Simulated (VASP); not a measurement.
# HgPd (P4/mmm) in VASP: notebook, part 2 of 2

VASP 6.6.1. Earlier steps stand in the parts before.

### 4 Single point, r2SCAN (16.95 Å³/atom)

This run uses another cell than the first one, of 16.95 Å³/atom.

Input file POSCAR:

```
HgPd
1.0
    3.0123021025      0.0000000000      0.0000000000
    0.0000000000      3.0123021025      0.0000000000
    0.0000000000      0.0000000000      3.7370563445
Hg Pd
1 1
Direct
    0.0000000000      0.0000000000      0.0000000000
    0.5000000000      0.5000000000      0.5000000000
```

Input file INCAR.step1:

```
PREC = Accurate
ENCUT = 520
ISMEAR = 0
SIGMA = 0.1
LREAL = F
LASPH = T
NELM = 80
NBANDS = 18
GGA = PE
ALGO = Normal
EDIFF = 1E-4
LWAVE = T
LCHARG = F
```

Input file INCAR.step2:

```
PREC = Accurate
ENCUT = 520
EDIFF = 1E-6
ISMEAR = 0
SIGMA = 0.1
LREAL = F
LASPH = T
NELM = 80
ALGO = Normal
ISIF = 2
LWAVE = F
LCHARG = F
METAGGA = R2SCAN
LMIXTAU = T
NBANDS = 18
ISTART = 1
```

Input file KPOINTS:

```
Automatic mesh
0
Gamma
  14 14 12
```

Potentials or basis: VASP PAW PBE potentials, release 64 (Hg, Pd).

The run is started by

```sh
cat potpaw_PBE.64/Hg/POTCAR potpaw_PBE.64/Pd/POTCAR > POTCAR
cp INCAR.step1 INCAR
mpirun -np 1 vasp_std > vasp.out
cp INCAR.step2 INCAR
mpirun -np 1 vasp_std > vasp.out
```

OUTCAR:

```text
PREC = Accurate
   ENCUT = 520
   EDIFF = 1E-6
   ISMEAR = 0
   LREAL = F
   LASPH = T
   NELM = 80
   ISIF = 2
   METAGGA = R2SCAN
   ISTART = 1

 ion  position               nearest neighbor table
   1  0.000  0.000  0.000-   2 2.83   2 2.83   2 2.83   2 2.83   2 2.83   2 2.83   2 2.83   2 2.83

   2  0.500  0.500  0.500-   1 2.83   1 2.83   1 2.83   1 2.83   1 2.83   1 2.83   1 2.83   1 2.83

  LATTYP: Found a simple tetragonal cell.
 ALAT       =     3.0123021025
 C/A-ratio  =     1.2405981264

  Lattice vectors:

 A1 = (   3.0123021025,   0.0000000000,   0.0000000000)
 A2 = (   0.0000000000,   3.0123021025,   0.0000000000)
 A3 = (   0.0000000000,   0.0000000000,   3.7370563445)

Analysis of symmetry for initial positions (statically):
=====================================================================
 Subroutine PRICEL returns:
 Original cell was already a primitive cell.

 Routine SETGRP: Setting up the symmetry group for a
 simple tetragonal supercell.

 Subroutine GETGRP returns: Found 16 space group operations
 (whereof 16 operations were pure point group operations)
 out of a pool of 16 trial point group operations.

The static configuration has the point symmetry D_4h.

Analysis of symmetry for dynamics (positions and initial velocities):
=====================================================================
 Subroutine PRICEL returns:
 Original cell was already a primitive cell.

 Routine SETGRP: Setting up the symmetry group for a
 simple tetragonal supercell.

 Subroutine GETGRP returns: Found 16 space group operations
 (whereof 16 operations were pure point group operations)
 out of a pool of 16 trial point group operations.

The dynamic configuration has the point symmetry D_4h.
[... 111 lines left out ...]
   NUPDOWN=      -1.0000    fix difference up-down
   EMIN   =  10.00;   EMAX   =-10.00  energy-range for DOS
   EFERMI =   0.00;   METHOD = LEGACY
   ISMEAR =     0;   SIGMA  =   0.10  broadening in eV -4-tet -1-fermi 0-gaus
   EFERMI_NEDOS =   21; number of points for ismear=-14 and -15
   IALGO  =     38    algorithm
   IMIX   =      4    mixing-type and parameters
     AMIX     =   0.40;   BMIX     =  1.00
     AMIX_MAG =   1.60;   BMIX_MAG =  1.00
  volume/ion in A,a.u.               =      16.95       114.42
  Fermi-wavevector in a.u.,A,eV,Ry     =   1.417229  2.678175 27.327835  2.008539
  Thomas-Fermi vector in A             =   2.538481
   LORBIT       =      0    0 simple, 1 ext, 2 COOP (PROOUT), +10 PAW based schemes
   METAGGA = R2SCAN    functional components
   LHFCALC =     F    Hartree Fock is set to
   AEXX    =    0.0000 exact exchange contribution
   IVDW    =     0    specifies the selected vdW correction
   LEPSILON=     F    determine dielectric tensor
   LRPA    =     F    only Hartree local field effects (RPA)
 non-spin polarized calculation
 Gauss-broadening in eV      SIGMA  =   0.10
  energy-cutoff  :      520.00
  volume of cell :       33.91
 maximum number of plane-waves:       930
 NGX is ok and might be reduce to    24
   NGX = 11   NGY = 11   NGZ = 13

 number of electron      21.9999999 magnetization

 Free energy of the ion-electron system (eV)
  ---------------------------------------------------
  ext. energy  EPLUGINS =         0.00000000
  ---------------------------------------------------
  free energy    TOTEN  =       -72.67896490 eV

  energy without entropy =      -72.67641751  energy(sigma->0) =      -72.67769120

 E-fermi :   6.9350     XC(G=0): -13.4169

 val. band max:        6.9275747803   @ k =   0.0714   0.0714   0.2500
 cond. band min:       6.9420560433   @ k =   0.2857   0.2143   0.5000
 fundamental gap:      0.0144812630
 Fermi energy:         6.9350128136

 k-point     1 :       0.0000    0.0000    0.0000
  band No.  band energies     occupation
      1      -3.1476      2.00000
      2      -2.2038      2.00000
      3      -1.8240      2.00000
      4      -0.5403      2.00000
      5      -0.5403      2.00000
      6      -0.0421      2.00000
[... 481 lines left out ...]
      5      -0.8325      2.00000
      6       0.9519      2.00000
[... 10 lines left out ...]
     17      20.6919      0.00000
     18      21.1985      0.00000

 [... further k-points ...]

------------------------ aborting loop because EDIFF is reached ----------------------------------------

  FORCE on cell =-STRESS in cart. coord.  units (eV):
  Direction    XX          YY          ZZ          XY          YZ          ZX
  --------------------------------------------------------------------------------------
  -------------------------------------------------------------------------------------
  Total        1.2369884      1.2369884      1.2966671      0.0000000     -0.0000000      0.0000000
  in kB       58.4452891     58.4452891     61.2649898      0.0000000     -0.0000000      0.0000000
  external PRESSURE =      59.3851893 kB  Pullay stress =       0.0000000 kB

 VOLUME and BASIS-vectors are now :
 -----------------------------------------------------------------------------
  energy-cutoff  :      520.00
  volume of cell :       33.91
      direct lattice vectors                 reciprocal lattice vectors
     3.012302103  0.000000000  0.000000000     0.331972015  0.000000000  0.000000000
     0.000000000  3.012302103  0.000000000     0.000000000  0.331972015  0.000000000
     0.000000000  0.000000000  3.737056345     0.000000000  0.000000000  0.267590292

 POSITION                                       TOTAL-FORCE (eV/Angst)
 -----------------------------------------------------------------------------------
      0.00000      0.00000      0.00000         0.000000      0.000000      0.000000
      1.50615      1.50615      1.86853         0.000000      0.000000      0.000000
 -----------------------------------------------------------------------------------
    total drift:                                0.000000      0.000000     -0.000000

  FREE ENERGIE OF THE ION-ELECTRON SYSTEM (eV)
  ---------------------------------------------------
  free  energy   TOTEN  =       -72.6789648975 eV

  energy  without entropy=      -72.6764175074  energy(sigma->0) =      -72.67769120
```

OUTCAR.step1:

```text
PREC = Accurate
   ENCUT = 520
   ISMEAR = 0
   LREAL = F
   LASPH = T
[... 727 lines left out ...]
 -----------------------------------------------------------------------------------
      0.00000      0.00000      0.00000         0.000000      0.000000      0.000000
      1.50615      1.50615      1.86853         0.000000      0.000000      0.000000
 -----------------------------------------------------------------------------------
    total drift:                                0.000000      0.000000     -0.000000

  FREE ENERGIE OF THE ION-ELECTRON SYSTEM (eV)
  ---------------------------------------------------
  free  energy   TOTEN  =        -5.6467723759 eV

  energy  without entropy=       -5.6442785087  energy(sigma->0) =       -5.64552544
```

OSZICAR.step1:

```text
N       E                     dE             d eps       ncg     rms          rms(c)
DAV:   1     0.151080116266E+03    0.15108E+03   -0.11904E+04  9304   0.122E+03
DAV:   2    -0.298386947724E+01   -0.15406E+03   -0.14583E+03  9384   0.298E+02
DAV:   3    -0.597017574750E+01   -0.29863E+01   -0.29766E+01 10348   0.470E+01
DAV:   4    -0.598320223876E+01   -0.13026E-01   -0.13025E-01 10026   0.278E+00
DAV:   5    -0.598337169441E+01   -0.16946E-03   -0.16945E-03 10064   0.364E-01    0.959E+00
DAV:   6    -0.569201176676E+01    0.29136E+00   -0.64841E-01  9740   0.132E+01    0.764E+00
DAV:   7    -0.565872851767E+01    0.33283E-01   -0.20036E-01  9450   0.420E+00    0.340E+00
DAV:   8    -0.564762352565E+01    0.11105E-01   -0.31840E-02  9456   0.228E+00    0.113E+00
DAV:   9    -0.564679714377E+01    0.82638E-03   -0.55631E-03  9758   0.106E+00    0.131E-01
DAV:  10    -0.564677237591E+01    0.24768E-04   -0.15184E-04  7594   0.102E-01
   1 F= -.56467724E+01 E0= -.56455254E+01  d E =-.249387E-02
```

It took 1.9 min on 1 thread of Intel Xeon 6975P-C (Granite Rapids), shared host; peak memory 0.28 GiB.

What came out:

```
Free energy            : -72.6790 eV
Pressure               : 5.9 GPa
Band gap on the k mesh : zero (bands 11 and 12 overlap by 4.21 eV)
```

Caveat: the cell stands under pressure; the PAW data sets were made with another functional, which shifts forces and pressure a little; spin-orbit coupling is left out, which moves the levels of the heavy elements.

### 5 Overview

| cell | gap on the mesh (eV) | pressure (GPa) |
| --- | --- | --- |
| a = 2.981, b = 2.981, c = 3.698 Å, 2 atoms | none | 11.5 |
| a = 3.030, b = 3.030, c = 3.692 Å, 2 atoms | none | 6.0 |
| a = 3.012, b = 3.012, c = 3.737 Å, 2 atoms | none | 5.9 |

Alike in all rows: task single point; level r2SCAN; potentials or basis VASP PAW PBE potentials, release 64 (Hg, Pd); no spin polarisation; k mesh 14 × 14 × 12; cutoff (eV) 520; smearing gaussian 0.1 eV.

Caveats: the cell stands under pressure; the PAW data sets were made with another functional, which shifts forces and pressure a little; spin-orbit coupling is left out, which moves the levels of the heavy elements.

Absolute energies hang on the potentials; compare differences alone.

The gap in the log of VASP goes by the Fermi energy; the results here count the filled bands.